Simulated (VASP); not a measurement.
# EuMg (P1) in VASP: single point with r2SCAN+D4

Aim: the single point of EuMg with r2SCAN+D4.

Program: VASP 6.6.1. These are calculated values, not measurements. Logs are shortened: lines on timing, memory, paths and dates and some standing lists are left out, and cuts for length are marked.

**1. The cell of the first run**

The typed cell holds 2 atoms: a = 4.048 Å, b = 4.048 Å, c = 4.048 Å, α = 90.00°, β = 90.00°, γ = 90.00°.

**2. Single point, r2SCAN+D4, collinear spin, ferromagnetic start**

File POSCAR:

```
EuMg
1.0
    4.0480543552      0.0000000000      0.0000000000
    0.0000000000      4.0480543552      0.0000000000
    0.0000000000      0.0000000000      4.0480543552
Eu Mg
1 1
Direct
    0.5327900000      0.5274100000      0.5236100000
    0.0070300000      0.9784400000      0.0113000000
```

File INCAR.step1:

```
PREC = Accurate
ENCUT = 520
ISMEAR = 0
SIGMA = 0.1
LREAL = F
LASPH = T
NELM = 150
ISPIN = 2
MAGMOM = 7 0
LMAXMIX = 6
NBANDS = 20
GGA = PE
ALGO = Normal
EDIFF = 1E-4
LWAVE = T
LCHARG = F
```

File INCAR.step2:

```
PREC = Accurate
ENCUT = 520
EDIFF = 1E-7
ISMEAR = 0
SIGMA = 0.1
LREAL = F
LASPH = T
NELM = 150
ALGO = Normal
ISIF = 2
LWAVE = F
LCHARG = F
ISPIN = 2
MAGMOM = 7 0
LORBIT = 11
LMAXMIX = 6
METAGGA = R2SCAN
LMIXTAU = T
IVDW = 13
VDW_S6 = 1.0
VDW_S8 = 0.6018749
VDW_A1 = 0.51559235
VDW_A2 = 5.77342911
NBANDS = 20
ISTART = 1
```

File KPOINTS:

```
regular mesh
0
Gamma
  5 5 5
```

Potentials or basis: VASP PAW PBE potentials, release 64 (Eu, Mg).

On the command line:

```sh
> cat potpaw_PBE.64/Eu/POTCAR potpaw_PBE.64/Mg/POTCAR > POTCAR
> cp INCAR.step1 INCAR
> mpirun -np 1 vasp_std > vasp.out
> cp INCAR.step2 INCAR
> mpirun -np 1 vasp_std > vasp.out
```

OUTCAR:

```text
PREC = Accurate
   ENCUT = 520
   EDIFF = 1E-7
   ISMEAR = 0
   LREAL = F
   LASPH = T
   NELM = 150
   ISIF = 2
   ISPIN = 2
   LORBIT = 11
   METAGGA = R2SCAN
   IVDW = 13
   ISTART = 1

 ion  position               nearest neighbor table
   1  0.533  0.527  0.524-   2 3.30   2 3.36   2 3.43   2 3.49   2 3.54   2 3.60
   2  0.007  0.978  0.011-   1 3.30   1 3.36   1 3.43   1 3.49   1 3.54   1 3.60

  LATTYP: Found a simple cubic cell.
 ALAT       =     4.0480543552

  Lattice vectors:

 A1 = (   4.0480543552,   0.0000000000,   0.0000000000)
 A2 = (   0.0000000000,   4.0480543552,   0.0000000000)
 A3 = (   0.0000000000,   0.0000000000,   4.0480543552)

Analysis of symmetry for initial positions (statically):
=====================================================================
 Subroutine PRICEL returns:
 Original cell was already a primitive cell.

 Routine SETGRP: Setting up the symmetry group for a
 simple cubic supercell.

 Subroutine GETGRP returns: Found  1 space group operations
 (whereof  1 operations were pure point group operations)
 out of a pool of 48 trial point group operations.

The static configuration has the point symmetry C_1 .

Analysis of symmetry for dynamics (positions and initial velocities):
=====================================================================
 Subroutine PRICEL returns:
 Original cell was already a primitive cell.

 Routine SETGRP: Setting up the symmetry group for a
 simple cubic supercell.

 Subroutine GETGRP returns: Found  1 space group operations
 (whereof  1 operations were pure point group operations)
 out of a pool of 48 trial point group operations.

The dynamic configuration has the point symmetry C_1 .

Analysis of structural, dynamic, and magnetic symmetry:
=====================================================================
 Subroutine PRICEL returns:
 Original cell was already a primitive cell.

 Routine SETGRP: Setting up the symmetry group for a
 simple cubic supercell.

 Subroutine GETGRP returns: Found  1 space group operations
 (whereof  1 operations were pure point group operations)
 out of a pool of 48 trial point group operations.

The overall configuration has the point symmetry C_1 .

 Subroutine INISYM returns: Found  1 space group operations
 (whereof  1 operations are pure point group operations),
 and found     1 'primitive' translations

----------------------------------------------------------------------------------------

                                     Primitive cell

  volume of cell :      66.3344

  direct lattice vectors                    reciprocal lattice vectors
     4.048054355  0.000000000  0.000000000     0.247032256  0.000000000  0.000000000
     0.000000000  4.048054355  0.000000000     0.000000000  0.247032256  0.000000000
     0.000000000  0.000000000  4.048054355     0.000000000  0.000000000  0.247032256

  length of vectors
     4.048054355  4.048054355  4.048054355     0.247032256  0.247032256  0.247032256

  position of ions in fractional coordinates (direct lattice)
     0.532790000  0.527410000  0.523610000
     0.007030000  0.978440000  0.011300000

  ion indices of the primitive-cell ions
   primitive index   ion index
                 1           1
                 2           2

----------------------------------------------------------------------------------------

 KPOINTS: regular mesh

Automatic generation of k-mesh.
 Grid dimensions read from file:
 generate k-points for:    5    5    5

 Generating k-lattice:

  Cartesian coordinates                     Fractional coordinates (reciprocal lattice)
     0.049406451  0.000000000  0.000000000     0.200000000  0.000000000  0.000000000
     0.000000000  0.049406451  0.000000000     0.000000000  0.200000000  0.000000000
     0.000000000  0.000000000  0.049406451     0.000000000  0.000000000  0.200000000

  Length of vectors
     0.049406451  0.049406451  0.049406451

  Shift w.r.t. Gamma in fractional coordinates (k-lattice)
     0.000000000  0.000000000  0.000000000

 Subroutine IBZKPT returns following result:
 ===========================================

 Found     63 irreducible k-points:

 Following reciprocal coordinates:
            Coordinates               Weight
  0.000000  0.000000  0.000000      1.000000
  0.200000  0.000000  0.000000      2.000000
  0.000000  0.200000  0.000000      2.000000
  0.000000  0.000000  0.200000      2.000000
  0.400000  0.000000  0.000000      2.000000
  0.000000  0.400000  0.000000      2.000000
[... 16 lines left out ...]
  0.000000 -0.200000  0.400000      2.000000
  0.400000 -0.200000  0.000000      2.000000
 [... further k-points ...]
   k-points           NKPTS =     63   k-points in BZ     NKDIM =     63   number of bands    NBANDS=     20
   number of dos      NEDOS =    301   number of ions     NIONS =      2
   total plane-waves  NPLWV =  27000
   dimension x,y,z NGX =    30 NGY =   30 NGZ =   30
   dimension x,y,z NGXF=    60 NGYF=   60 NGZF=   60
   ions per type =               1   1
   NGX,Y,Z   is equivalent  to a cutoff of  12.32, 12.32, 12.32 a.u.
   NGXF,Y,Z  is equivalent  to a cutoff of  24.64, 24.64, 24.64 a.u.
 SYSTEM =  unknown system
   PREC   = accura    normal or accurate (medium, high low for compatibility)
   ISTART =      1    job   : 0-new  1-cont  2-samecut
   ICHARG =      0    charge: 1-file 2-atom 10-const
   ISPIN  =      2    spin polarized calculation?
   LNONCOLLINEAR =      F non collinear calculations
   LSORBIT =      F    spin-orbit coupling
   LASPH  =      T    aspherical Exc in radial PAW
   ENCUT  =  520.0 eV  38.22 Ry    6.18 a.u.   7.53  7.53  7.53*2*pi/ulx,y,z
   NELM   =    150;   NELMIN=  2; NELMDL=  0     # of ELM steps
   EDIFF  = 0.1E-06   stopping-criterion for ELM
   LREAL  =      F    real-space projection
   EDIFFG = 0.1E-05   stopping-criterion for IOM
   NSW    =      0    number of steps for IOM
   IBRION =     -1    ionic relax: 0-MD 1-quasi-New 2-CG
   NFREE  =      0    steps in history (QN), initial steepest desc. (CG)
   ISIF   =      2    stress and relaxation
   ISYM   =      2    0-nonsym 1-usesym 2-fastsym
   POTIM  = 0.5000    time-step for ionic-motion
   TEBEG  =    0.0;   TEEND  =   0.0 temperature during run
   PSTRESS=    0.0 pullay stress
   NELECT =      19.0000    total number of electrons
   NUPDOWN=      -1.0000    fix difference up-down
   EMIN   =  10.00;   EMAX   =-10.00  energy-range for DOS
   EFERMI =   0.00;   METHOD = LEGACY
   ISMEAR =     0;   SIGMA  =   0.10  broadening in eV -4-tet -1-fermi 0-gaus
   EFERMI_NEDOS =   21; number of points for ismear=-14 and -15
   IALGO  =     38    algorithm
   IMIX   =      4    mixing-type and parameters
     AMIX     =   0.40;   BMIX     =  1.00
     AMIX_MAG =   1.60;   BMIX_MAG =  1.00
  volume/ion in A,a.u.               =      33.17       223.82
  Fermi-wavevector in a.u.,A,eV,Ry     =   1.079145  2.039288 15.844710  1.164553
  Thomas-Fermi vector in A             =   2.215102
   LORBIT       =     11    0 simple, 1 ext, 2 COOP (PROOUT), +10 PAW based schemes
   METAGGA = R2SCAN    functional components
   LHFCALC =     F    Hartree Fock is set to
   AEXX    =    0.0000 exact exchange contribution
   IVDW    =    13    specifies the selected vdW correction
   LEPSILON=     F    determine dielectric tensor
   LRPA    =     F    only Hartree local field effects (RPA)
 spin polarized calculation
 Gauss-broadening in eV      SIGMA  =   0.10
  energy-cutoff  :      520.00
  volume of cell :       66.33
 maximum number of plane-waves:      1795
 NGX is ok and might be reduce to    30
   NGX = 15   NGY = 15   NGZ = 15

 number of electron      19.0000000 magnetization       7.2730904

 Free energy of the ion-electron system (eV)
  ---------------------------------------------------
  ext. energy  EPLUGINS =         0.00000000
  ---------------------------------------------------
  free energy    TOTEN  =       -43.95664664 eV

  energy without entropy =      -43.94633454  energy(sigma->0) =      -43.95149059

 E-fermi :   2.0299     XC(G=0):  -9.1506

 val. band max:        1.9321473511   @ k =  -0.4000  -0.4000   0.2000
 cond. band min:       2.0507895654   @ k =   0.2000   0.0000   0.2000
 fundamental gap:      0.1186422142
 Fermi energy:         2.0298605348

 spin component 1

 k-point     1 :       0.0000    0.0000    0.0000
  band No.  band energies     occupation
      1     -40.9035      1.00000
      2     -18.9995      1.00000
      3     -18.9927      1.00000
      4     -18.9910      1.00000
      5      -3.5102      1.00000
      6       1.5967      1.00000
[... 12 lines left out ...]
     19       6.4929      0.00000
     20       6.5383      0.00000
[... 507 lines left out ...]
 k-point    24 :       0.4000   -0.2000    0.0000
  band No.  band energies     occupation
      1     -40.8948      1.00000
      2     -19.1485      1.00000
      3     -19.0407      1.00000
      4     -18.9730      1.00000
      5      -1.3903      1.00000
      6       0.3499      1.00000
[... 12 lines left out ...]
     19       7.8424      0.00000
     20       8.9229      0.00000

 [... further k-points ...]

 spin component 2

 k-point     1 :       0.0000    0.0000    0.0000
  band No.  band energies     occupation
      1     -37.2132      1.00000
      2     -16.3976      1.00000
      3     -16.3892      1.00000
      4     -16.3873      1.00000
      5      -3.0155      1.00000
      6       3.0774      0.00000
[... 12 lines left out ...]
     19       8.6711      0.00000
     20       8.6742      0.00000
[... 507 lines left out ...]
 k-point    24 :       0.4000   -0.2000    0.0000
  band No.  band energies     occupation
      1     -37.2009      1.00000
      2     -16.5959      1.00000
      3     -16.4515      1.00000
      4     -16.3613      1.00000
      5      -0.9045      1.00000
      6       1.0150      1.00000
[... 12 lines left out ...]
     19       9.3362      0.00000
     20      10.1661      0.00000

 [... further k-points ...]

------------------------ aborting loop because EDIFF is reached ----------------------------------------

  DFT-D4 for vdW energy calculation

  Edisp (eV):   -0.10878

  FORCE on cell =-STRESS in cart. coord.  units (eV):
  Direction    XX          YY          ZZ          XY          YZ          ZX
  --------------------------------------------------------------------------------------
  -------------------------------------------------------------------------------------
  Total      -0.20735    -0.31796    -0.17568     0.11850     0.05717     0.03136
  in kB      -5.00825    -7.67978    -4.24322     2.86202     1.38077     0.75734
  external pressure =       -5.64 kB  Pullay stress =        0.00 kB

 VOLUME and BASIS-vectors are now :
 -----------------------------------------------------------------------------
  energy-cutoff  :      520.00
  volume of cell :       66.33
      direct lattice vectors                 reciprocal lattice vectors
     4.048054355  0.000000000  0.000000000     0.247032256  0.000000000  0.000000000
     0.000000000  4.048054355  0.000000000     0.000000000  0.247032256  0.000000000
     0.000000000  0.000000000  4.048054355     0.000000000  0.000000000  0.247032256

 POSITION                                       TOTAL-FORCE (eV/Angst)
 -----------------------------------------------------------------------------------
      2.15676      2.13498      2.11960        -0.267488     -0.489270     -0.129245
      0.02846      3.96078      0.04574         0.267488      0.489270      0.129245
 -----------------------------------------------------------------------------------
    total drift:                               -0.000052     -0.000362      0.000057

  FREE ENERGIE OF THE ION-ELECTRON SYSTEM (eV)
  ---------------------------------------------------
  free  energy   TOTEN  =       -44.0654275511 eV

  energy  without entropy=      -44.0551154552  energy(sigma->0) =      -44.06027150

 total charge

# of ion       s       p       d       f       tot
--------------------------------------------------
    1        2.070   5.772   0.284   6.666  14.791
    2        0.232   0.110   0.005   0.000   0.347
--------------------------------------------------
tot          2.302   5.882   0.289   6.666  15.138

 magnetization (x)

# of ion       s       p       d       f       tot
--------------------------------------------------
    1       -0.014  -0.174   0.096   6.661   6.569
    2       -0.014   0.011   0.002   0.000  -0.001
--------------------------------------------------
tot         -0.028  -0.163   0.098   6.661   6.568
```

Wall time 15 min (1 thread of Intel Xeon Platinum 8259CL at 2.50GHz (Skylake/Cascade Lake), shared host); peak memory 0.31 GiB.

Results:

```
Free energy                                           : -44.0654 eV
Pressure                                              : -0.6 GPa
Largest force                                         : 0.572 eV/Å
Net moment                                            : 7.27 μB per cell
Site moments                                          : Eu +6.57; Mg -0.00 μB
Valence electrons inside the program's atomic spheres : Eu 14.79; Mg 0.35
Dispersion energy per atom                            : -0.054 eV
```

Forces in eV/Å, atoms in the order of the input:
```
Eu  -0.267 -0.489 -0.129
Mg   0.267  0.489  0.129
```

Caveat: the PAW data sets were made with another functional, which shifts forces and pressure a little; spin-orbit coupling is left out, which moves the levels of the heavy elements; semilocal functionals describe open f shells poorly, which spoils levels, moments and volumes.
